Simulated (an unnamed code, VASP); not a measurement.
# BiTeBr: VASP beside the unnamed code

Aim: how closely do two programs agree when they are given the same cell, functional and k mesh?

Main program and level: unnamed code; plane waves, with VASP 6.6.1 beside it; single point at PBEsol.

### 1. Starting point

The structure is trigonal, space group P3m1 (No. 156). The conventional cell has a = 4.310 Å, b = 4.310 Å, c = 6.808 Å, α = 90.00°, β = 90.00°, γ = 120.00°. Nearest to Bi lie 3 Te at 3.03 Å and 3 Br at 3.11 Å. Te has 3 Bi at 3.03 Å nearest. Br has 3 Bi at 3.11 Å nearest. Farther neighbours and most contacts between anions are not listed.

As a file:

```xyz
3
Lattice="4.3096 0.0000 0.0000 -2.1548 3.7322 0.0000 0.0000 0.0000 6.8078" Properties=species:S:1:pos:R:3 pbc="T T T"
Bi    0.0000    0.0000    0.0419
Te    0.0000    2.4882    1.7764
Br    2.1548    1.2441    4.9896
```

### 2. VASP: single point, PBEsol

With cell and atoms fixed, the geometry can't cause a difference; cores, projectors, grids and the points listed under the comparison can.

Lines of VASP's logs that name or quote its potential files are left out.

File INCAR:

```
SYSTEM = BiTeBr
PREC = Accurate
ENCUT = 400
EDIFF = 1E-05
NELM = 100
ISMEAR = 0
SIGMA = 0.05
LREAL = .FALSE.
ALGO = Normal
GGA = PS
NBANDS = 20
LORBIT = 11
LWAVE = .FALSE.
LCHARG = .FALSE.
KPAR = 4
```

File POSCAR:

```
BiTeBr
1.0
    4.3096251506      0.0000000000      0.0000000000
   -2.1548125753      3.7322448612      0.0000000000
    0.0000000000      0.0000000000      6.8077732200
Bi Te Br
1 1 1
Direct
    0.0000000000      0.0000000000      0.0061479500
    0.3333333333      0.6666666667      0.2609319900
    0.6666666667      0.3333333333      0.7329200600
```

File KPOINTS:

```
Automatic mesh
0
Gamma
8 8 6
0 0 0
```

PAW data sets: Bi_d, Te and Br (PBE family, release 64).

The run is started by

```console
> mpirun -np 4 vasp_std
```

Numbers of over 12 decimals in the logs are rounded to 6 here.

Log:

```text
[banner, memory and clock lines left out]
running    4 mpi-ranks, on    1 nodes
 distrk:  each k-point on    1 cores,    4 groups
 distr:  one band on    1 cores,    1 groups

 POSCAR found type information on POSCAR BiTeBr
 POSCAR found :  3 types and       3 ions
|                                                                             |
|               ----> ADVICE to this user running VASP <----                  |
|                                                                             |
|     You enforced a specific xc type in the INCAR file but a different       |
|     [... a line on the potential file left out ...]
|     I HOPE YOU KNOW WHAT YOU ARE DOING!                                     |
|                                                                             |

 LDA part: xc-table for (Slater+PW92), standard interpolation
 POSCAR, INCAR and KPOINTS ok, starting setup
 FFT: planning ... GRIDC
 FFT: planning ... GRID_SOFT
 FFT: planning ... GRID
 WAVECAR not read
 entering main loop
       N       E                     dE             d eps       ncg     rms          rms(c)
DAV:   1     0.207607619078E+03    0.20761E+03   -0.11128E+04  2016   0.106E+03
DAV:   2     0.722246198064E+01   -0.20039E+03   -0.19350E+03  2344   0.290E+02
DAV:   3    -0.108402861496E+02   -0.18063E+02   -0.17866E+02  2424   0.100E+02
DAV:   4    -0.113512685481E+02   -0.51098E+00   -0.51047E+00  2360   0.203E+01
DAV:   5    -0.113712811934E+02   -0.20013E-01   -0.20012E-01  2892   0.366E+00    0.513E+00
DAV:   6    -0.110760582755E+02    0.29522E+00   -0.89859E-01  2352   0.549E+00    0.354E+00
DAV:   7    -0.110717763323E+02    0.42819E-02   -0.23198E-01  2424   0.224E+00    0.127E+00
DAV:   8    -0.110705403448E+02    0.12360E-02   -0.17782E-02  2284   0.909E-01    0.487E-01
DAV:   9    -0.110708133086E+02   -0.27296E-03   -0.31798E-03  2372   0.394E-01    0.107E-01
DAV:  10    -0.110708099462E+02    0.33623E-05   -0.25282E-04  2924   0.909E-02    0.678E-02
DAV:  11    -0.110708436188E+02   -0.33673E-04   -0.82760E-05  2316   0.462E-02    0.205E-02
DAV:  12    -0.110708441144E+02   -0.49564E-06   -0.36082E-06  1488   0.144E-02
   1 F= -.11070844E+02 E0= -.11070844E+02  d E =-.137778E-14
```

OUTCAR, selected parts (step 2):

```text
ion  position               nearest neighbor table
   1  0.000  0.000  0.006-   2 3.03   2 3.03   2 3.03   3 3.11   3 3.11   3 3.11
   2  0.333  0.667  0.261-   1 3.03   1 3.03   1 3.03
   3  0.667  0.333  0.733-   1 3.11   1 3.11   1 3.11

  LATTYP: Found a hexagonal cell.
 ALAT       =     4.3096251506
 C/A-ratio  =     1.5796671363

 Subroutine GETGRP returns: Found  6 space group operations
 (whereof  6 operations were pure point group operations)

The static configuration has the point symmetry C_3v.

 Found     50 irreducible k-points:

   k-points           NKPTS =     50   k-points in BZ     NKDIM =     50   number of bands    NBANDS=     20

   dimension x,y,z NGX =    28 NGY =   28 NGZ =   48
   dimension x,y,z NGXF=    56 NGYF=   56 NGZF=   96

   ENCUT  =  400.0 eV  29.40 Ry    5.42 a.u.   7.03  7.03 11.10*2*pi/ulx,y,z

   NELECT =      28.0000    total number of electrons

 k-points in reciprocal lattice and weights: Automatic mesh
   0.00000000  0.00000000  0.00000000       0.003
   0.12500000 -0.00000000  0.00000000       0.016
   0.25000000 -0.00000000  0.00000000       0.016
   0.37500000  0.00000000  0.00000000       0.016
   0.50000000 -0.00000000  0.00000000       0.008
   0.12500000  0.12500000  0.00000000       0.016
   0.25000000  0.12500000  0.00000000       0.031
   0.37500000  0.12500000  0.00000000       0.031
   0.25000000  0.25000000  0.00000000       0.016
[...]
0.25000000  0.25000000  0.50000000       0.016
   0.37500000  0.25000000  0.50000000       0.016

 average (electrostatic) potential at core
       1-107.4492       2 -90.3939       3 -61.9320

 E-fermi :   3.1635

 k-point     1 :       0.0000    0.0000    0.0000
  band No.  band energies     occupation
    ...
     10       1.1943      2.00000
     11       1.1943      2.00000
     12       2.2224      2.00000
     13       2.3973      2.00000
     14       2.3973      2.00000
     15       4.5089      0.00000
     16       5.3627      0.00000
     17       5.3627      0.00000
     18       9.1507      0.00000
     19      10.1332      0.00000
    ...

 k-point     2 :       0.1250   -0.0000    0.0000
  band No.  band energies     occupation
    ...
     10       0.9894      2.00000
     11       1.0221      2.00000
     12       2.1803      2.00000
     13       2.3358      2.00000
     14       2.5927      2.00000
     15       4.8391      0.00000
     16       5.3077      0.00000
     17       5.5438      0.00000
     18       9.3153      0.00000
     19       9.8893      0.00000
    ...

 k-point     3 :       0.2500   -0.0000    0.0000
  band No.  band energies     occupation
    ...
     10       0.3667      2.00000
     11       0.6650      2.00000
     12       1.8881      2.00000
     13       2.2005      2.00000
     14       2.6117      2.00000
     15       4.7704      0.00000
     16       5.8390      0.00000
     17       6.1362      0.00000
     18       8.5097      0.00000
     19       9.9875      0.00000
    ...

  Total       -0.7761921     -0.7761921     -0.6843045     -0.0000000      0.0000000      0.0000000
  in kB      -11.3570378    -11.3570378    -10.0125628     -0.0000000      0.0000000      0.0000000
  external PRESSURE =     -10.9088794 kB  Pullay stress =       0.0000000 kB

  energy-cutoff  :      400.00
  volume of cell :      109.50
      direct lattice vectors                 reciprocal lattice vectors
     4.309625151  0.000000000  0.000000000     0.232038742  0.133967630  0.000000000
    -2.154812575  3.732244861  0.000000000     0.000000000  0.267935261  0.000000000
     0.000000000  0.000000000  6.807773220     0.000000000  0.000000000  0.146890910

 POSITION                                       TOTAL-FORCE (eV/Angst)
 -----------------------------------------------------------------------------------
      0.00000      0.00000      0.04185        -0.000000     -0.000000     -0.056070
     -0.00000      2.48816      1.77637         0.000000      0.000000     -0.055357
      2.15481      1.24408      4.98955         0.000000      0.000000      0.111427
 -----------------------------------------------------------------------------------
    total drift:                                0.000000     -0.000000      0.001521

  FREE ENERGIE OF THE ION-ELECTRON SYSTEM (eV)
  ---------------------------------------------------
  free  energy   TOTEN  =       -11.0708441144 eV

  energy  without entropy=      -11.0708441144  energy(sigma->0) =      -11.07084411

 total charge
# of ion       s       p       d       tot
------------------------------------------
    1        1.613   1.065   9.951  12.628
    2        1.400   1.922   0.021   3.342
    3        1.613   3.181   0.011   4.805
--------------------------------------------------
tot          4.625   6.168   9.983  20.775

[... 3 further parts left out ...]
```

The run ends at a pressure of -1.09 GPa, with forces up to 0.11 eV/Å.

### 3. The unnamed code: single point, PBEsol

The unnamed code runs on its default PAW (the set named soft_2) files.

The same cell, functional, mesh and smearing now go to the unnamed code, which takes its cutoff from its data sets.

File input.yaml:

```yaml
crystal:
  lattice:
    - [4.3096251506, 0.0, 0.0]
    - [-2.1548125753, 3.7322448612, 0.0]
    - [0.0, 0.0, 6.80777322]
  atoms:
    - { symbol: Bi, position: [0.0, 0.0, 0.00614795] }
    - { symbol: Te, position: [0.3333333333, 0.6666666667, 0.26093199] }
    - { symbol: Br, position: [0.6666666667, 0.3333333333, 0.73292006] }
hamiltonian:
  xc: pbesol
  pseudopotentials: { kind: paw }
kpoints:
  mp_grid: { grid: [8, 8, 6] }
scf:
  occupations: { method: gaussian, width: 0.05 }
  n_extra_bands: 4
output:
  forces: true
  stress: true
  eigenvalues: true
```

The run is started by

```console
> dft run input.yaml --threads 2 --pin off --max-ram 4608MiB --backend cpu --events-out ev --progress --plain --runs-dir out
```

Log:

```text
scf.n_extra_bands = 4 over 19 filled bands (N_el = 38.0): the run solves 23 bands
Engine: dft, aarch64-unknown-linux-gnu
Pseudopotentials: kind: paw
Pseudopotential: Bi, paw, valence charge 15, recommended cutoff 420 eV (normal), Bi.paw
Pseudopotential: Te, paw, valence charge 16, recommended cutoff 420 eV (normal), Te.paw
Pseudopotential: Br, paw, valence charge 7, recommended cutoff 420 eV (normal), Br.paw
Functional definition: PBEsol
  exchange = pbesol_x
  correlation = pbesol_c
Crystal: 3 atoms, lattice volume = 109.500 Å³
Basis set: ecut = 420 eV, 2153 PW (Γ), exchange–correlation on 60×60×96 points (8 copies of the dense FFT grid, shifted against one another)
Bands: 23, of which v1, the nominal top of the filled ones, is band 19 counted from 1 (18 counted from 0)
Symmetry: 6 space group operations
Space group: P3m1 (ITA 156), of the structure as read, at distance tolerance 4.8e-5 Å
k-points: 50 of 384 (time reversal used)
Non-local potential: Bi, projectors of the file, l = 0: 2, l = 1: 2, l = 2: 2, l = 3: 2
Non-local potential: Te, projectors of the file, l = 0: 2, l = 1: 2, l = 2: 2, l = 3: 2
Non-local potential: Br, projectors of the file, l = 0: 2, l = 1: 2, l = 2: 2
PAW form: soft (Blöchl's): semilocal exchange-correlation on the pseudo side does not see the compensation charge
PAW frozen core: Bi, regenerated for the run's functional, and the local potential with it (the file was generated under x = pbe(κ = 0.804, μ = 0.219515), c = pbe(β = 0.066725))
PAW frozen core: Te, regenerated for the run's functional, and the local potential with it (the file was generated under x = pbe(κ = 0.804, μ = 0.219515), c = pbe(β = 0.066725))
PAW frozen core: Br, regenerated for the run's functional, and the local potential with it (the file was generated under x = pbe(κ = 0.804, μ = 0.219515), c = pbe(β = 0.066725))
PAW one-centre angular grid: Bi, 590 points (default); XC on 64 Gauss nodes
PAW one-centre angular grid: Te, 590 points (default); XC on 64 Gauss nodes
PAW one-centre angular grid: Br, 110 points (default); XC on 64 Gauss nodes
Initial density: superposition of atomic densities (neutral atoms: chi_scale 0, normalization atom), corrected by the library's trained network
Initial wavefunctions: pseudopotential atomic-orbital guess
Functional: x = pbesol(κ = 0.804, μ = 0.123457), c = pbesol(β = 0.046)
SCF iter   1: F=—  HF=-21881.388410 eV  |F-HF|=—  |Δ(HF+E_count)|=         —  Δρ=1.95e-3  dr2=8.66e-3  ethr=1.77e-3  ⟨swp⟩=7.1  Hψ=5845  notcnv=0
preconditioner: auto → Resta (q_TF=auto, 2.287 Å⁻¹)  ε∞=4.0  [insulator: Δε(μ)=1.197 eV  Ē_g=8.746 eV  σ=0.050 eV  W_gap=1.00  n_scr=22 (ndim 8)  ℏωp=15.1 eV  f_vac=0.073  D(μ)=0.00/eV (n_scr^D=0)  ε∞_Penn≈4.0]
SCF iter   2: F=—  HF=-21881.384759 eV  |F-HF|=—  |Δ(HF+E_count)|=   3.65e-3  Δρ=9.86e-4  dr2=9.77e-4  ethr=2.28e-5  ⟨swp⟩=2.2  Hψ=2177  notcnv=0
SCF iter   3: F=—  HF=-21881.384880 eV  |F-HF|=—  |Δ(HF+E_count)|=   1.20e-4  Δρ=4.02e-4  dr2=1.82e-4  ethr=2.57e-6  ⟨swp⟩=2.8  Hψ=2229  notcnv=0
SCF iter   4: F=—  HF=-21881.384985 eV  |F-HF|=—  |Δ(HF+E_count)|=   1.05e-4  Δρ=1.10e-4  dr2=1.99e-5  ethr=4.78e-7  ⟨swp⟩=2.0  Hψ=1436  notcnv=0
SCF iter   5: F=—  HF=-21881.385011 eV  |F-HF|=—  |Δ(HF+E_count)|=   2.61e-5  Δρ=2.19e-5  dr2=8.63e-7  ethr=5.25e-8  ⟨swp⟩=2.0  Hψ=1543  notcnv=0
SCF iter   6: F=—  HF=-21881.385013 eV  |F-HF|=—  |Δ(HF+E_count)|=   1.62e-6  Δρ=8.81e-6  dr2=1.58e-7  ethr=2.63e-10  ⟨swp⟩=8.1  Hψ=6381  notcnv=0
SCF iter   7: F=-21881.385013 eV  HF=-21881.385013 eV  |F-HF|=2.81e-8  |Δ(HF+E_count)|=   2.17e-7  Δρ=2.60e-6  dr2=1.63e-8  ethr=2.63e-10  ⟨swp⟩=6.0  Hψ=4947  notcnv=0
SCF 1 converged in 7 iterations: F = -21881.385013 eV  dr2 = 1.63e-8
  greatest PAW one-centre occupation: 0.998 electrons in one spin orbital (limit 2), on the Te atom at site 1 (counted from 0), in its partial waves of l = 2
SCF converged after 7 iterations
Free energy (F): -21881.385013 eV
Harris-Foulkes:  -21881.385013 eV  (|F-HF|=2.81e-8)
Internal energy: -21881.385013 eV  (E = F + TS)
E sigma→0 (E₀):  -21881.385013 eV
Fermi energy:    6.067554 eV
--- Per-component energies (eV) ---
  E_band       = -466.477749
  E_kinetic    = 613.993334
  E_local      = -3803.234959  (includes V_loc(G=0)·N_el)
  E_nonlocal   = 326.180054
  E_hartree    = 1713.321893
  E_xc         = -534.600915
  E_vxc        = -351.193570  (∫ρ·V_xc dr)
  E_paw        = -17296.612118  (= ΣΔE_a)
  E_vpaw       = -678.870024  (= ΣTr[D̂ρ^β])
  E_aug_tail   = -0.000651  (compensation charges beyond the density's cutoff)
  E_ewald      = -2900.988489
  E_core_change = 0.556838  (= ΣΔE_core)
  E_smearing   = -0.000000  (= −TS)
  E_closure    = 0.000000  (closes the sum)
  Σ components = -21881.385013   (vs F -21881.385013, Δ=0.00e0)
--- Forces (eV/Å), atoms counted from 1 ---
  atom   1  Bi     0.00000000    -0.00000000    -0.03738401
  atom   2  Te    -0.00000000    -0.00000000    -0.07672460
  atom   3  Br     0.00000000     0.00000000     0.11413589
  max |Σ_I F_I| component: 2.73e-5 eV/Å
--- Stress (GPa, compression-positive) ---
       -1.117287       0.000000       0.000000
        0.000000      -1.117287      -0.000000
        0.000000      -0.000000      -1.001862
  P = ⅓ Tr σ = -1.0788 GPa (-10.788 kbar)
--- Band table (eV; the first three rows and the last of 50) ---
  k-point 0: bands = [... 15 lower, 3.7378, 4.7584, 4.9451, 4.9451, 7.0690, 7.9105, 7.9105, 11.6953]
  k-point 1: bands = [... 15 lower, 3.7326, 4.9541, 4.9664, 4.9664, 6.9843, 7.8655, 7.8655, 11.8114]
  k-point 2: bands = [... 15 lower, 3.7226, 5.0097, 5.0097, 5.2903, 6.7923, 7.7763, 7.7763, 11.7784]
  k-point 49: bands = [... 15 lower, 2.3053, 4.2672, 4.6375, 4.9583, 7.8490, 8.6024, 8.9547, 12.0558]
```

Wall time 6.7 s (2 threads of Arm Neoverse V2, shared host); peak memory 0.39 GiB; 13 s of CPU time.

In the SCF lines HF is the Harris–Foulkes energy and dr2 the Hartree energy of the density residual, in eV; the loop may stop once dr2 is under the threshold and the program's other checks hold. Hψ counts applications of the Hamiltonian.

The run ends at a pressure of -1.08 GPa, with forces up to 0.11 eV/Å.

### 4. Comparison

Known differences besides the PAW data sets themselves: the data sets hold 38 valence electrons in the unnamed code (default PAW (the set named soft_2) files) and 28 in VASP; the cutoff is 420 eV in the unnamed code and 400 eV in VASP; the unnamed code makes its cores anew for this functional, VASP keeps those of its PBE data sets; VASP leaves aspherical gradient terms in its spheres out (LASPH is not set), the unnamed code keeps them. Total energies have different zeros and are not compared.

Both answers:

| quantity | unnamed code | VASP | difference |
| --- | --- | --- | --- |
| pressure (GPa) | -1.08 | -1.09 | +0.01 |
| gap on the k mesh (eV) | 1.216 | 1.210 | +0.006 |

Forces (eV/Å; atoms numbered as in POSCAR):

```
atom       unnamed x, y, z          VASP x, y, z
 Bi1  0.000, 0.000, -0.037  0.000, 0.000, -0.056
 Te2  0.000, 0.000, -0.077  0.000, 0.000, -0.055
 Br3   0.000, 0.000, 0.114   0.000, 0.000, 0.111
```

The forces differ by 9.5 meV/Å r.m.s., which is 20.9 % of the r.m.s. force of 0.05 eV/Å (both taken over all components). The unnamed code's pressure holds a Pulay correction of 0.02 GPa; VASP's holds none.

### 5. Outcome

```json
{
 "r.m.s. force difference (single point, PBEsol)": "9.5 meV/Å"
}
```

What this shows: The r.m.s. force difference is 9.5 meV/Å (single point, PBEsol), within the 12 meV/Å picked in this series as the mark of a large difference. 1 further run on this material is not shown. Differences of this kind measure data sets and numerical settings, not the functional's error against experiment.

[Lines on the potential files, build, host, timing and source positions are cut from VASP's logs without a mark.]

[Logs are printed without paths, hosts, clocks, repeated set-up lines and the standing remarks that a program may print on its own settings, such as how far it seeks lower states.]

[Hosts, paths, dates, database ids (printed as entryN), source tags and the programs' standing remarks are cut or masked in the printed files.]
